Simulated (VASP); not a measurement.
Set up this calculation in VASP 6.6.1, as the native input.

* Task: single point
* Functional: PBEsol
* Potentials or basis: VASP PAW PBE potentials, release 64 (Ti_sv, Ta_pv)
* Cutoff: 500 eV
* k mesh: 5 × 5 × 5
* Occupations: gaussian, width 0.01 eV
* Spin: no spin polarisation
* Dipole correction: no
* Further INCAR settings: ALGO = Normal; EDIFF = 1e-06; NBANDS = 32

The structure of TaTi3 lies in POSCAR:

```
TaTi3
1.0
    0.0000000000      3.2665280000      3.2665280000
    3.2665280000      0.0000000000      3.2665280000
    3.2665280000      3.2665280000      0.0000000000
Ti Ta
3 1
Direct
    0.2500000000      0.2500000000      0.2500000000
    0.7500000000      0.7500000000      0.7500000000
    0.5000000000      0.5000000000      0.5000000000
    0.0000000000      0.0000000000      0.0000000000
```

One way to write it, as run:

INCAR

```
PREC     = Accurate       # precision mode
ENCUT    = 500            # plane-wave cutoff, eV
EDIFF    = 1E-6           # SCF threshold, eV
ISMEAR   = 0              # smearing method
SIGMA    = 0.01           # smearing width, eV
LREAL    = False          # projectors in reciprocal space
LASPH    = True           # aspherical terms in the spheres
NELM     = 120            # most SCF steps
ALGO     = Normal         # electronic algorithm
ISIF     = 2              # what is computed and relaxed
LWAVE    = False          # write WAVECAR
LCHARG   = True           # write CHGCAR
GGA      = PS             # functional
LELF     = True           # ELF
LVHAR    = True         
NBANDS   = 32             # bands
GGA_COMPAT= False
```

KPOINTS

```
Automatic mesh
0
Gamma
  5 5 5
```

Potentials or basis: VASP PAW PBE potentials, release 64 (Ti_sv, Ta_pv).

Launch:

```console
$ cat potpaw_PBE.64/Ti_sv/POTCAR potpaw_PBE.64/Ta_pv/POTCAR > POTCAR
$ mpirun -np 1 vasp_std > vasp.out
```

It gave:

- Pressure: -4.9 GPa
- Band gap on the k mesh: zero (an odd number of electrons rules out a gap without spin polarisation)

Caveat: the cell stands under tension; the PAW data sets were made with another functional, which shifts forces and pressure a little; spin-orbit coupling is left out, which moves the levels of the heavy elements.

Run time: 40 s on 1 thread of Intel Xeon 6975P-C, with other jobs on the host, peak memory 0.21 GiB.
